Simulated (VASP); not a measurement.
# Co2Pd (P-3m1) in VASP: a series of runs, part 2 of 2

VASP 6.6.1.

## 5. Single point, PBEsol, collinear spin, ferromagnetic start

This run uses another cell than the first one, of 13.46 Å³/atom.

INCAR reads:

```
SYSTEM = Co2Pd
PREC = Accurate
ENCUT = 520
EDIFF = 1E-6
ISMEAR = -1
SIGMA = 0.05
LREAL = .FALSE.
LASPH = .TRUE.
NELM = 150
ALGO = Normal
ISIF = 2
LWAVE = .FALSE.
LCHARG = .TRUE.
ISPIN = 2
MAGMOM = 0 2 2
LORBIT = 11
LMAXMIX = 4
GGA = PS
LELF = .TRUE.
LVHAR = .TRUE.
NBANDS = 25
```

KPOINTS reads:

```
regular mesh
0
G
  12 12 4
  0 0 0
```

POSCAR reads:

```
Co2Pd
1.0
    2.6896677883      0.0000000000      0.0000000000
   -1.3448338942      2.3293206324      0.0000000000
    0.0000000000      0.0000000000      6.4432841717
Pd Co
1 2
Direct
    0.0000000000      0.0000000000      0.0000000000
    0.6666666667      0.3333333333      0.3497780000
    0.3333333333      0.6666666667      0.6502220000
```

Potentials or basis: VASP PAW PBE potentials, release 64 (Pd, Co).

Command:

```bash
$ cat potpaw_PBE.64/Pd/POTCAR potpaw_PBE.64/Co/POTCAR > POTCAR
$ mpirun -np 1 vasp_std > vasp.out
```

OUTCAR:

```text
SYSTEM = Co2Pd
   PREC = Accurate
   ENCUT = 520
   EDIFF = 1E-6
   ISMEAR = -1
   LREAL = .FALSE.
   LASPH = .TRUE.
   NELM = 150
   ISIF = 2
   ISPIN = 2
   LORBIT = 11
   GGA = PS

 ion  position               nearest neighbor table
   1  0.000  0.000  0.000-   2 2.74   3 2.74   2 2.74   3 2.74   2 2.74   3 2.74
   2  0.667  0.333  0.350-   3 2.48   3 2.48   3 2.48   1 2.74   1 2.74   1 2.74
   3  0.333  0.667  0.650-   2 2.48   2 2.48   2 2.48   1 2.74   1 2.74   1 2.74

  LATTYP: Found a hexagonal cell.
 ALAT       =     2.6896677883
 C/A-ratio  =     2.3955687761

  Lattice vectors:

 A1 = (   2.6896677883,   0.0000000000,   0.0000000000)
 A2 = (  -1.3448338942,   2.3293206324,   0.0000000000)
 A3 = (   0.0000000000,   0.0000000000,   6.4432841717)

Analysis of symmetry for initial positions (statically):
=====================================================================
 Subroutine PRICEL returns:
 Original cell was already a primitive cell.

 Routine SETGRP: Setting up the symmetry group for a
 hexagonal supercell.

 Subroutine GETGRP returns: Found 12 space group operations
 (whereof 12 operations were pure point group operations)
 out of a pool of 24 trial point group operations.

The static configuration has the point symmetry D_3d.

Analysis of symmetry for dynamics (positions and initial velocities):
=====================================================================
 Subroutine PRICEL returns:
 Original cell was already a primitive cell.

 Routine SETGRP: Setting up the symmetry group for a
 hexagonal supercell.

 Subroutine GETGRP returns: Found 12 space group operations
 (whereof 12 operations were pure point group operations)
 out of a pool of 24 trial point group operations.

The dynamic configuration has the point symmetry D_3d.

Analysis of structural, dynamic, and magnetic symmetry:
=====================================================================
 Subroutine PRICEL returns:
 Original cell was already a primitive cell.

 Routine SETGRP: Setting up the symmetry group for a
 hexagonal supercell.

 Subroutine GETGRP returns: Found 12 space group operations
 (whereof 12 operations were pure point group operations)
 out of a pool of 24 trial point group operations.

The overall configuration has the point symmetry D_3d.

 Subroutine INISYM returns: Found 12 space group operations
 (whereof 12 operations are pure point group operations),
 and found     1 'primitive' translations

----------------------------------------------------------------------------------------

                                     Primitive cell

  volume of cell :      40.3678

  direct lattice vectors                    reciprocal lattice vectors
     2.689667788  0.000000000  0.000000000     0.371793128  0.214654862  0.000000000
    -1.344833894  2.329320632  0.000000000     0.000000000  0.429309725  0.000000000
     0.000000000  0.000000000  6.443284172     0.000000000  0.000000000  0.155200356

  length of vectors
     2.689667788  2.689667788  6.443284172     0.429309725  0.429309725  0.155200356

  position of ions in fractional coordinates (direct lattice)
     0.000000000  0.000000000  0.000000000
     0.666666667  0.333333333  0.349778000
     0.333333333  0.666666667  0.650222000

[... 66 lines left out ...]
   NGXF,Y,Z  is equivalent  to a cutoff of  24.72, 24.72, 24.77 a.u.
 SYSTEM =  Co2Pd
   PREC   = accura    normal or accurate (medium, high low for compatibility)
   ISTART =      0    job   : 0-new  1-cont  2-samecut
   ICHARG =      2    charge: 1-file 2-atom 10-const
   ISPIN  =      2    spin polarized calculation?
   LNONCOLLINEAR =      F non collinear calculations
   LSORBIT =      F    spin-orbit coupling
   LASPH  =      T    aspherical Exc in radial PAW
   ENCUT  =  520.0 eV  38.22 Ry    6.18 a.u.   5.00  5.00 11.98*2*pi/ulx,y,z
   NELM   =    150;   NELMIN=  2; NELMDL= -5     # of ELM steps
   EDIFF  = 0.1E-05   stopping-criterion for ELM
   LREAL  =      F    real-space projection
   EDIFFG = 0.1E-04   stopping-criterion for IOM
   NSW    =      0    number of steps for IOM
   IBRION =     -1    ionic relax: 0-MD 1-quasi-New 2-CG
   NFREE  =      0    steps in history (QN), initial steepest desc. (CG)
   ISIF   =      2    stress and relaxation
   ISYM   =      2    0-nonsym 1-usesym 2-fastsym
   POTIM  = 0.5000    time-step for ionic-motion
   TEBEG  =    0.0;   TEEND  =   0.0 temperature during run
   PSTRESS=    0.0 pullay stress
   NELECT =      28.0000    total number of electrons
   NUPDOWN=      -1.0000    fix difference up-down
   EMIN   =  10.00;   EMAX   =-10.00  energy-range for DOS
   EFERMI =   0.00;   METHOD = LEGACY
   ISMEAR =    -1;   SIGMA  =   0.05  broadening in eV -4-tet -1-fermi 0-gaus
   EFERMI_NEDOS =   21; number of points for ismear=-14 and -15
   IALGO  =     38    algorithm
   IMIX   =      4    mixing-type and parameters
     AMIX     =   0.40;   BMIX     =  1.00
     AMIX_MAG =   1.60;   BMIX_MAG =  1.00
  volume/ion in A,a.u.               =      13.46        90.81
  Fermi-wavevector in a.u.,A,eV,Ry     =   1.449158  2.738512 28.573041  2.100059
  Thomas-Fermi vector in A             =   2.566917
   LORBIT       =     11    0 simple, 1 ext, 2 COOP (PROOUT), +10 PAW based schemes
   GGA     = PS    functional components
   LHFCALC =     F    Hartree Fock is set to
   AEXX    =    0.0000 exact exchange contribution
   IVDW    =     0    specifies the selected vdW correction
   LEPSILON=     F    determine dielectric tensor
   LRPA    =     F    only Hartree local field effects (RPA)
 spin polarized calculation
  energy-cutoff  :      520.00
  volume of cell :       40.37
 maximum number of plane-waves:      1113
   NGX =  9   NGY =  9   NGZ = 23

 number of electron      28.0000008 magnetization       3.8627463

 Free energy of the ion-electron system (eV)
  ---------------------------------------------------
  ext. energy  EPLUGINS =         0.00000000
  ---------------------------------------------------
  free energy    TOTEN  =       -20.90603203 eV

  energy without entropy =      -20.88268728  energy(sigma->0) =      -20.89435966

 E-fermi :   8.7081     XC(G=0): -12.8918

 val. band max:        8.7079017949   @ k =  -0.0833   0.4167   0.2500
 cond. band min:       8.7089159158   @ k =   0.2500  -0.0000   0.0000
 fundamental gap:      0.0010141209
 Fermi energy:         8.7080623133

 spin component 1

 k-point     1 :       0.0000    0.0000    0.0000
  band No.  band energies     occupation
      1       0.7634      1.00000
      2       3.1131      1.00000
      3       3.8459      1.00000
      4       5.6575      1.00000
      5       5.6575      1.00000
      6       5.8661      1.00000
[... 661 lines left out ...]
     24      27.3658      0.00000
     25      27.8096      0.00000

 [... further k-points ...]

 spin component 2

 k-point     1 :       0.0000    0.0000    0.0000
  band No.  band energies     occupation
      1       0.8208      1.00000
      2       3.2498      1.00000
      3       4.3466      1.00000
      4       5.8933      1.00000
      5       5.8933      1.00000
      6       6.2004      1.00000
[... 661 lines left out ...]
     24      27.5522      0.00000
     25      27.9617      0.00000

 [... further k-points ...]
[... 5 lines left out ...]
  --------------------------------------------------------------------------------------
  -------------------------------------------------------------------------------------
  Total       -4.8143005     -4.8143005     -4.7233486      0.0000000      0.0000000     -0.0000000
  in kB     -191.0770723   -191.0770723   -187.4672377      0.0000000      0.0000000     -0.0000000
  external PRESSURE =    -189.8737941 kB  Pullay stress =       0.0000000 kB

 VOLUME and BASIS-vectors are now :
 -----------------------------------------------------------------------------
  energy-cutoff  :      520.00
  volume of cell :       40.37
      direct lattice vectors                 reciprocal lattice vectors
     2.689667788  0.000000000  0.000000000     0.371793128  0.214654862  0.000000000
    -1.344833894  2.329320632  0.000000000     0.000000000  0.429309725  0.000000000
     0.000000000  0.000000000  6.443284172     0.000000000  0.000000000  0.155200356

 POSITION                                       TOTAL-FORCE (eV/Angst)
 -----------------------------------------------------------------------------------
      0.00000      0.00000      0.00000        -0.000000     -0.000000      0.000000
      1.34483      0.77644      2.25372         0.000000      0.000000      0.147038
     -0.00000      1.55288      4.18957        -0.000000     -0.000000     -0.147038
 -----------------------------------------------------------------------------------
    total drift:                                0.000000     -0.000000     -0.000000

  FREE ENERGIE OF THE ION-ELECTRON SYSTEM (eV)
  ---------------------------------------------------
  free  energy   TOTEN  =       -20.9060320291 eV

  energy  without entropy=      -20.8826872845  energy(sigma->0) =      -20.89435966

 total charge

# of ion       s       p       d       tot
------------------------------------------
    1        0.510   0.513   8.463   9.486
    2        0.427   0.393   7.173   7.992
    3        0.427   0.393   7.173   7.992
--------------------------------------------------
tot          1.364   1.298  22.808  25.471

 magnetization (x)

# of ion       s       p       d       tot
------------------------------------------
    1       -0.011  -0.029   0.264   0.224
    2       -0.008  -0.031   1.889   1.850
    3       -0.008  -0.031   1.889   1.850
--------------------------------------------------
tot         -0.028  -0.091   4.043   3.923
```

OSZICAR:

```text
N       E                     dE             d eps       ncg     rms          rms(c)
DAV:   1     0.173580122017E+03    0.17358E+03   -0.12314E+04  6924   0.134E+03
DAV:   2    -0.155161213354E+02   -0.18910E+03   -0.17216E+03  6919   0.276E+02
DAV:   3    -0.239414811386E+02   -0.84254E+01   -0.80534E+01  7848   0.738E+01
DAV:   4    -0.240916705909E+02   -0.15019E+00   -0.15005E+00  8698   0.840E+00
DAV:   5    -0.240970736847E+02   -0.54031E-02   -0.54027E-02  8673   0.154E+00    0.182E+01
DAV:   6    -0.349051995258E+02   -0.10808E+02   -0.53313E+01  8285   0.111E+02    0.433E+01
DAV:   7    -0.210809315817E+02    0.13824E+02   -0.70984E+01  8859   0.645E+01    0.727E+00
DAV:   8    -0.210201403235E+02    0.60791E-01   -0.11326E+00  8151   0.968E+00    0.415E+00
DAV:   9    -0.209293710986E+02    0.90769E-01   -0.11746E-01 10328   0.478E+00    0.188E+00
DAV:  10    -0.209079184568E+02    0.21453E-01   -0.42832E-02 10599   0.264E+00    0.494E-01
DAV:  11    -0.209069207537E+02    0.99770E-03   -0.43921E-03  8881   0.617E-01    0.279E-01
DAV:  12    -0.209061109604E+02    0.80979E-03   -0.72773E-04 10668   0.345E-01    0.119E-01
DAV:  13    -0.209060619517E+02    0.49009E-04   -0.10946E-04  9108   0.910E-02    0.677E-02
DAV:  14    -0.209060347454E+02    0.27206E-04   -0.21422E-05  9594   0.650E-02    0.250E-02
DAV:  15    -0.209060321469E+02    0.25985E-05   -0.86310E-06  8514   0.335E-02    0.936E-03
DAV:  16    -0.209060320291E+02    0.11781E-06   -0.17354E-06  4861   0.122E-02
   1 F= -.20906032E+02 E0= -.20894360E+02  d E =-.233447E-01  mag=     3.8630
```

Wall time 2.1 min (1 thread of Intel Xeon Platinum 8488C (Sapphire Rapids), shared host); peak memory 0.23 GiB.

Results:

```
Free energy                                           : -20.9060 eV
Pressure                                              : -19.0 GPa
Largest force                                         : 0.147 eV/Å
Net moment                                            : 3.86 μB per cell
Site moments                                          : Pd +0.22; Co +1.85 μB
Valence electrons inside the program's atomic spheres : Pd 9.49; Co 7.99
```

Forces in eV/Å, atoms in the order of the input:
```
Pd   0.000  0.000  0.000
Co   0.000  0.000  0.147
Co   0.000  0.000 -0.147
```

Caveat: the cell stands under tension; the PAW data sets were made with another functional, which shifts forces and pressure a little.

## 6. Summary

| fixed moment (μB) | cell | k mesh | gap on the mesh (eV) | pressure (GPa) | moment (μB) | largest force (eV/Å) |
| --- | --- | --- | --- | --- | --- | --- |
| 8.0 | a = 2.638, b = 2.638, c = 6.319 Å, angles 90.0, 90.0, 120.0°, 3 atoms | 10 × 10 × 4 | - | 21.2 | 8.00 | 0.68 |
| - | a = 2.655, b = 2.655, c = 6.361 Å, angles 90.0, 90.0, 120.0°, 3 atoms | 12 × 12 × 4 | none | -13.9 | 3.81 | 0.09 |
| - | a = 2.673, b = 2.673, c = 6.403 Å, angles 90.0, 90.0, 120.0°, 3 atoms | 12 × 12 × 4 | none | -16.6 | 3.84 | 0.12 |
| - | a = 2.690, b = 2.690, c = 6.443 Å, angles 90.0, 90.0, 120.0°, 3 atoms | 12 × 12 × 4 | none | -19.0 | 3.86 | 0.15 |

Alike in all rows: task single point; level PBEsol; potentials or basis VASP PAW PBE potentials, release 64 (Pd, Co); spin collinear, ferromagnetic start; cutoff (eV) 520; smearing fermi-dirac 0.05 eV.

Caveats: the PAW data sets were made with another functional, which shifts forces and pressure a little; the cell stands under tension (at least some runs); the stress differs along the axes, from 16 to 24 GPa (at least some runs); the total moment is fixed, so each spin has its own Fermi level and the state may be an excited one (at least some runs).

Absolute energies hang on the potentials; compare differences alone.
